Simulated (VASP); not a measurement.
# F3CH in VASP: single point with PBE+D3(BJ)

Aim: the single point of F3CH with PBE+D3(BJ).

All numbers are computed with VASP 6.6.1; they aren't measurements. Logs are shortened: lines on timing, memory, paths and dates and some standing lists are left out, and cuts for length are marked.

**1. The cell of the first run**

The cell holds a molecule in a box, 5 atoms: a = 7.667 Å, b = 7.667 Å, c = 28.720 Å, α = 90.00°, β = 90.00°, γ = 90.00°.

**2. Single point, PBE+D3(BJ)**

Input file INCAR:

```
SYSTEM = HCF3
ALGO = Normal
DIPOL = 0.5 0.5 0.650
EDIFF = 1E-6
ENCUT = 520
GGA = PE
GGA_COMPAT = .False.
IDIPOL = 3
ISIF = 2
ISMEAR = 0
IVDW = 12
LASPH = .True.
LCHARG = .False.
LDIPOL = .True.
LREAL = .False.
LWAVE = .False.
NBANDS = 21
NELM = 120
NELMDL = -8
PREC = Accurate
SIGMA = 0.05
```

Input file KPOINTS:

```
k-points
0
Gamma
  2 2 1
  0 0 0
```

Input file POSCAR:

```
HCF3
1.0
    7.6671877233      0.0000000000      0.0000000000
    0.0000000000      7.6671877233      0.0000000000
    0.0000000000      0.0000000000     28.7201005398
F C H
3 1 1
Direct
    0.3482740658      0.3930736038      0.6328210160
    0.2711711647      0.2553662050      0.6964125605
    0.3532789976      0.1071713109      0.6350236127
    0.2648292128      0.2501890422      0.6496748514
    0.1293598941      0.2465175073      0.6369894688
```

Potentials or basis: VASP PAW PBE potentials, release 64 (F, C, H).

Command:

```bash
cat potpaw_PBE.64/F/POTCAR potpaw_PBE.64/C/POTCAR potpaw_PBE.64/H/POTCAR > POTCAR
mpirun -np 1 vasp_std > vasp.out
```

OUTCAR:

```text
SYSTEM = HCF3
   EDIFF = 1E-6
   ENCUT = 520
   GGA = PE
   ISIF = 2
   ISMEAR = 0
   IVDW = 12
   LASPH = .True.
   LREAL = .False.
   NELM = 120
   NELMDL = -8
   PREC = Accurate
 IVDW          = 12

 ion  position               nearest neighbor table
   1  0.348  0.393  0.633-   4 1.36
   2  0.271  0.255  0.696-   4 1.34
   3  0.353  0.107  0.635-   4 1.36
   4  0.265  0.250  0.650-   5 1.10   2 1.34   3 1.36   1 1.36
   5  0.129  0.247  0.637-   4 1.10

  LATTYP: Found a simple tetragonal cell.
 ALAT       =     7.6671877233
 C/A-ratio  =     3.7458454881

  Lattice vectors:

 A1 = (   7.6671877233,   0.0000000000,   0.0000000000)
 A2 = (   0.0000000000,   7.6671877233,   0.0000000000)
 A3 = (   0.0000000000,   0.0000000000,  28.7201005398)

Analysis of symmetry for initial positions (statically):
=====================================================================
 Subroutine PRICEL returns:
 Original cell was already a primitive cell.

 Routine SETGRP: Setting up the symmetry group for a
 simple tetragonal supercell.

 Subroutine GETGRP returns: Found  1 space group operations
 (whereof  1 operations were pure point group operations)
 out of a pool of 16 trial point group operations.

The static configuration has the point symmetry C_1 .

Analysis of symmetry for dynamics (positions and initial velocities):
=====================================================================
 Subroutine PRICEL returns:
 Original cell was already a primitive cell.

 Routine SETGRP: Setting up the symmetry group for a
 simple tetragonal supercell.

 Subroutine GETGRP returns: Found  1 space group operations
 (whereof  1 operations were pure point group operations)
 out of a pool of 16 trial point group operations.

The dynamic configuration has the point symmetry C_1 .

 Subroutine INISYM returns: Found  1 space group operations
 (whereof  1 operations are pure point group operations),
 and found     1 'primitive' translations

----------------------------------------------------------------------------------------

                                     Primitive cell

  volume of cell :    1688.3332

  direct lattice vectors                    reciprocal lattice vectors
     7.667187723  0.000000000  0.000000000     0.130425918  0.000000000  0.000000000
     0.000000000  7.667187723  0.000000000     0.000000000  0.130425918  0.000000000
     0.000000000  0.000000000 28.720100540     0.000000000  0.000000000  0.034818820

  length of vectors
     7.667187723  7.667187723 28.720100540     0.130425918  0.130425918  0.034818820

  position of ions in fractional coordinates (direct lattice)
     0.348274066  0.393073604  0.632821016
     0.271171165  0.255366205  0.696412561
     0.353278998  0.107171311  0.635023613
     0.264829213  0.250189042  0.649674851
     0.129359894  0.246517507  0.636989469

  ion indices of the primitive-cell ions
   primitive index   ion index
                 1           1
                 2           2
                 3           3
                 4           4
                 5           5

----------------------------------------------------------------------------------------

 KPOINTS: k-points

Automatic generation of k-mesh.
 Grid dimensions read from file:
 generate k-points for:    2    2    1

 Generating k-lattice:

  Cartesian coordinates                     Fractional coordinates (reciprocal lattice)
     0.065212959  0.000000000  0.000000000     0.500000000  0.000000000  0.000000000
     0.000000000  0.065212959  0.000000000     0.000000000  0.500000000  0.000000000
     0.000000000  0.000000000  0.034818820     0.000000000  0.000000000  1.000000000

  Length of vectors
     0.065212959  0.065212959  0.034818820

  Shift w.r.t. Gamma in fractional coordinates (k-lattice)
     0.000000000  0.000000000  0.000000000

 Subroutine IBZKPT returns following result:
 ===========================================

 Found      4 irreducible k-points:

 Following reciprocal coordinates:
            Coordinates               Weight
  0.000000  0.000000  0.000000      1.000000
  0.500000  0.000000  0.000000      1.000000
  0.000000  0.500000  0.000000      1.000000
  0.500000  0.500000  0.000000      1.000000
   k-points           NKPTS =      4   k-points in BZ     NKDIM =      4   number of bands    NBANDS=     21
   number of dos      NEDOS =    301   number of ions     NIONS =      5
   total plane-waves  NPLWV = 777600
   dimension x,y,z NGX =    60 NGY =   60 NGZ =  216
   dimension x,y,z NGXF=   120 NGYF=  120 NGZF=  432
   ions per type =               3   1   1
   NGX,Y,Z   is equivalent  to a cutoff of  13.01, 13.01, 12.50 a.u.
   NGXF,Y,Z  is equivalent  to a cutoff of  26.02, 26.02, 25.01 a.u.
 SYSTEM =  HCF3
   PREC   = accura    normal or accurate (medium, high low for compatibility)
   ISTART =      0    job   : 0-new  1-cont  2-samecut
   ICHARG =      2    charge: 1-file 2-atom 10-const
   ISPIN  =      1    spin polarized calculation?
   LNONCOLLINEAR =      F non collinear calculations
   LSORBIT =      F    spin-orbit coupling
   LASPH  =      T    aspherical Exc in radial PAW
   ENCUT  =  520.0 eV  38.22 Ry    6.18 a.u.  14.26 14.26 53.40*2*pi/ulx,y,z
   NELM   =    120;   NELMIN=  2; NELMDL= -8     # of ELM steps
   EDIFF  = 0.1E-05   stopping-criterion for ELM
   LREAL  =      F    real-space projection
   EDIFFG = 0.1E-04   stopping-criterion for IOM
   NSW    =      0    number of steps for IOM
   IBRION =     -1    ionic relax: 0-MD 1-quasi-New 2-CG
   NFREE  =      0    steps in history (QN), initial steepest desc. (CG)
   ISIF   =      2    stress and relaxation
   ISYM   =      2    0-nonsym 1-usesym 2-fastsym
   POTIM  = 0.5000    time-step for ionic-motion
   TEBEG  =    0.0;   TEEND  =   0.0 temperature during run
   PSTRESS=    0.0 pullay stress
   NELECT =      26.0000    total number of electrons
   NUPDOWN=      -1.0000    fix difference up-down
   EMIN   =  10.00;   EMAX   =-10.00  energy-range for DOS
   EFERMI =   0.00;   METHOD = LEGACY
   ISMEAR =     0;   SIGMA  =   0.05  broadening in eV -4-tet -1-fermi 0-gaus
   EFERMI_NEDOS =   21; number of points for ismear=-14 and -15
   IALGO  =     38    algorithm
   IMIX   =      4    mixing-type and parameters
     AMIX     =   0.40;   BMIX     =  1.00
     AMIX_MAG =   1.60;   BMIX_MAG =  1.00
  volume/ion in A,a.u.               =     337.67      2278.69
  Fermi-wavevector in a.u.,A,eV,Ry     =   0.407299  0.769683  2.257103  0.165892
  Thomas-Fermi vector in A             =   1.360851
   LORBIT       =      0    0 simple, 1 ext, 2 COOP (PROOUT), +10 PAW based schemes
   GGA     = PE    functional components
   LHFCALC =     F    Hartree Fock is set to
   AEXX    =    0.0000 exact exchange contribution
   IVDW    =    12    specifies the selected vdW correction
   LEPSILON=     F    determine dielectric tensor
   LRPA    =     F    only Hartree local field effects (RPA)
 non-spin polarized calculation
 Gauss-broadening in eV      SIGMA  =   0.05
  energy-cutoff  :      520.00
  volume of cell :     1688.33
 maximum number of plane-waves:     45512
 NGX is ok and might be reduce to    60
   NGX = 29   NGY = 29   NGZ =107

 number of electron      25.9999999 magnetization

 dipolmoment           0.000000      0.000000      0.087429 electrons x Angstroem

 Free energy of the ion-electron system (eV)
  ---------------------------------------------------
  ext. energy  EPLUGINS =         0.00000000
  ---------------------------------------------------
  free energy    TOTEN  =       -25.08507631 eV

  energy without entropy =      -25.08507631  energy(sigma->0) =      -25.08507631

 E-fermi :  -9.2207     XC(G=0):  -0.5363

 val. band max:       -9.4685975625   @ k =   0.5000   0.5000   0.0000
 cond. band min:      -0.6291447171   @ k =   0.0000   0.0000   0.0000
 fundamental gap:      8.8394528455
 Fermi energy:        -9.2207046185

 k-point     1 :       0.0000    0.0000    0.0000
  band No.  band energies     occupation
      1     -33.0650      2.00000
      2     -30.8827      2.00000
      3     -30.7590      2.00000
      4     -17.7770      2.00000
      5     -14.7806      2.00000
      6     -14.5285      2.00000
[... 13 lines left out ...]
     20       1.0695      0.00000
     21       1.3693      0.00000

 k-point     2 :       0.5000    0.0000    0.0000
  band No.  band energies     occupation
      1     -33.0651      2.00000
      2     -30.8827      2.00000
      3     -30.7591      2.00000
      4     -17.7771      2.00000
      5     -14.7808      2.00000
      6     -14.5285      2.00000
[... 13 lines left out ...]
     20       1.1459      0.00000
     21       1.3001      0.00000

 k-point     3 :       0.0000    0.5000    0.0000
  band No.  band energies     occupation
      1     -33.0651      2.00000
      2     -30.8827      2.00000
      3     -30.7591      2.00000
      4     -17.7768      2.00000
      5     -14.7804      2.00000
      6     -14.5279      2.00000
[... 13 lines left out ...]
     20       1.1345      0.00000
     21       1.1933      0.00000

 k-point     4 :       0.5000    0.5000    0.0000
  band No.  band energies     occupation
      1     -33.0651      2.00000
      2     -30.8827      2.00000
      3     -30.7590      2.00000
      4     -17.7768      2.00000
      5     -14.7805      2.00000
      6     -14.5279      2.00000
[... 13 lines left out ...]
     20       1.3804      0.00000
     21       1.4357      0.00000

------------------------ aborting loop because EDIFF is reached ----------------------------------------

 vacuum level on the upper side and lower side of the slab       (xc-potential included)         0.128        -0.136

 Edisp (eV)   -0.04511

 E8    (eV) :    -0.0120

  FORCE on cell =-STRESS in cart. coord.  units (eV):
  Direction    XX          YY          ZZ          XY          YZ          ZX
  --------------------------------------------------------------------------------------
  -------------------------------------------------------------------------------------
  Total      -0.17343     0.29296     0.54080    -0.03297     0.02034    -0.14146
  in kB      -0.16458     0.27801     0.51320    -0.03128     0.01930    -0.13424
  external pressure =        0.21 kB  Pullay stress =        0.00 kB

 VOLUME and BASIS-vectors are now :
 -----------------------------------------------------------------------------
  energy-cutoff  :      520.00
  volume of cell :     1688.33
      direct lattice vectors                 reciprocal lattice vectors
     7.667187723  0.000000000  0.000000000     0.130425918  0.000000000  0.000000000
     0.000000000  7.667187723  0.000000000     0.000000000  0.130425918  0.000000000
     0.000000000  0.000000000 28.720100540     0.000000000  0.000000000  0.034818820

 POSITION                                       TOTAL-FORCE (eV/Angst)
 -----------------------------------------------------------------------------------
      2.67028      3.01377     18.17468         0.044238      0.188534     -0.075938
      2.07912      1.95794     20.00104        -0.052745      0.014401      0.488326
      2.70866      0.82170     18.23794         0.069873     -0.224456     -0.077936
      2.03050      1.91825     18.65873        -0.111942      0.019839     -0.402389
      0.99183      1.89010     18.29440         0.050576      0.001681      0.067938
 -----------------------------------------------------------------------------------
    total drift:                                0.000688      0.001343      0.001022

  FREE ENERGIE OF THE ION-ELECTRON SYSTEM (eV)
  ---------------------------------------------------
  free  energy   TOTEN  =       -25.1301830814 eV

  energy  without entropy=      -25.1301830814  energy(sigma->0) =      -25.13018308

 vacuum level on the upper side and lower side of the slab         0.319         0.050
```

Wall time 5.7 min (1 thread of Intel Xeon (Emerald Rapids), shared host); peak memory 1.4 GiB.

What came out:

```yaml
Free_energy: -25.1302 eV
Largest_force: 0.491 eV/Å
Gap_between_the_frontier_levels: 8.84 eV
Dispersion_energy_per_atom: -0.009 eV
```

Forces on the atoms (eV/Å):
```
F    0.044  0.189 -0.076
F   -0.053  0.014  0.488
F    0.070 -0.224 -0.078
C   -0.112  0.020 -0.402
H    0.051  0.002  0.068
```

Levels at points of the mesh, in eV from the valence-band top:
| k point | band 11 | band 12 | band 13 | band 14 | band 15 | band 16 |
| --- | --- | --- | --- | --- | --- | --- |
| (0.00, 0.00, 0.00) | -0.76 | -0.21 | 0.00 | 8.84 | 9.53 | 9.67 |
| (0.50, 0.00, 0.00) | -0.76 | -0.21 | 0.00 | 9.20 | 9.52 | 10.00 |
| (0.00, 0.50, 0.00) | -0.77 | -0.21 | 0.00 | 9.28 | 9.49 | 9.98 |
| (0.50, 0.50, 0.00) | -0.77 | -0.21 | 0.00 | 9.49 | 9.86 | 10.12 |
